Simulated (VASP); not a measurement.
# A VASP study of Si2Sb (r2SCAN): structure first, properties next

Wanted: the relaxed cell of Si2Sb and its properties. The steps: full relaxation (r2SCAN), second relaxation, single point with fields (r2SCAN), bands along the symmetry lines (r2SCAN), density of states (r2SCAN), elastic constants (r2SCAN) and self-consistent run (r2SCAN), changed input. The cell is invented: it takes the structure of COD entry 1541215, YSi2 (space group 191 there), with some of its atoms replaced by other elements, volume scaled by an estimate. It may not be a known or stable phase.

Method: r2SCAN; plane waves and PAW (Sb, Si); invented cell, in VASP 6.6.1.

### Step 1. Starting point

Before any relaxation, the start is as follows. The structure is hexagonal, space group P6/mmm (No. 191). The conventional cell has a = 4.027 Å, b = 4.027 Å, c = 4.331 Å, α = 90.00°, β = 90.00°, γ = 120.00°. Nearest to Sb lie 12 Si at 3.18 Å. Nearest to Si lie 3 Si at 2.33 Å and 6 Sb at 3.18 Å. It derives from YSi2. it takes the structure of COD entry 1541215, YSi2 (space group 191 there), with some of its atoms replaced by other elements, volume scaled by an estimate. Farther neighbours are not listed.

Coordinates:

```xyz
3
Lattice="4.0272 0.0000 0.0000 -2.0136 3.4876 0.0000 0.0000 0.0000 4.3305" Properties=species:S:1:pos:R:3 pbc="T T T"
Sb    0.0000    0.0000    0.0000
Si    0.0000    2.3251    2.1653
Si    2.0136    1.1625    2.1653
```

### Step 2. Full relaxation (r2SCAN)

Properties are meant for the cell that this level of theory prefers, so cell and atoms are relaxed first (ISIF = 3) until forces and stress are small; EDIFFG sets the threshold. r2SCAN adds the kinetic-energy density, costs more than a GGA and is run with LASPH.

The input, INCAR:

```
SYSTEM = Si2Sb
PREC = Accurate
ENCUT = 400
EDIFF = 1E-06
NELM = 100
ISMEAR = -1
SIGMA = 0.05
LREAL = .FALSE.
ALGO = Normal
METAGGA = R2SCAN
LASPH = .TRUE.
LORBIT = 11
LWAVE = .FALSE.
LCHARG = .FALSE.
IBRION = 2
NSW = 60
ISIF = 3
EDIFFG = -0.01
```

The input, POSCAR:

```
Si2Sb
1.0
    4.0271820000      0.0000000000      0.0000000000
   -2.0135910000      3.4876420000      0.0000000000
    0.0000000000      0.0000000000      4.3305290000
Sb Si
1 2
Direct
    0.0000000000      0.0000000000      0.0000000000
    0.3333333300      0.6666666700      0.5000000000
    0.6666666700      0.3333333300      0.5000000000
```

The input, KPOINTS:

```
Automatic mesh
0
Gamma
7 7 5
0 0 0
```

The projector-augmented-wave data sets are Sb and Si (PBE family, release 64).

Run with:

```bash
mpirun -np 1 vasp_std
```

Then come: second relaxation; single point with fields (r2SCAN); bands along the symmetry lines (r2SCAN); density of states (r2SCAN); elastic constants (r2SCAN); self-consistent run (r2SCAN), changed input.

What does the calculation give for the relaxed volume?

With r2SCAN, Si2Sb relaxes to 19.63 Å³/atom in space group P6/mmm (held by the symmetry of the run) and comes out as a metal. Not obtained: elastic constants (r2SCAN), because the run hit its time limit. Bands along the symmetry lines (r2SCAN): Of the bands kept, 4 cross the Fermi level on this path.

- relaxed volume: 19.63 Å³/atom
- band gap: none, a metal

Spin-orbit coupling is left out, and with elements this heavy it would split and shift bands near the Fermi level. The k-sampling is coarse for a metal, so the Fermi level, pressures and the shape of the cell carry errors. With an odd electron count and no spin the cell is a metal by construction. No search among competing phases was made. All values are for a static lattice at zero temperature.

Measured cost of this study's runs, whether or not they are used above (VASP, r2SCAN, Si2Sb, 3 atoms), all on 1 MPI rank of AMD EPYC 7R43 (Zen 3), shared host:

| run | k-mesh | cutoff | runs | wall time |
| --- | --- | --- | --- | --- |
| cell relaxation | 7×7×5 | 400 eV | 1 | 8.3 min |
| cell relaxation | 6×6×6 | 400 eV | 1 | 4.8 min |
| SCF | 6×6×6 | 400 eV | 2 | 85 to 89 s each |
| SCF and bands | 6×6×6 | 400 eV | 1 | 4.2 min |
| SCF and DOS | 9×9×9 | 400 eV | 1 | 2.7 min |
| finite displacements and strains (stopped at its time limit) | 6×6×6 | 500 eV | 1 | 20 min |

[Lines on the potential files, build, host, timing and source positions are cut from VASP's logs without a mark.]

[Logs are printed without paths, hosts, clocks, repeated set-up lines and the standing remarks that a program may print on its own settings, such as how far it seeks lower states.]

[Hosts, paths, dates, database ids (printed as entryN), source tags and the programs' standing remarks are cut or masked in the printed files.]

[A measured line is paired with the nearest computed mode of its activity, which favours agreement.]

[In band tables of VASP the shares of atoms and orbitals are scaled to a sum of 1 inside the atoms' spheres.]
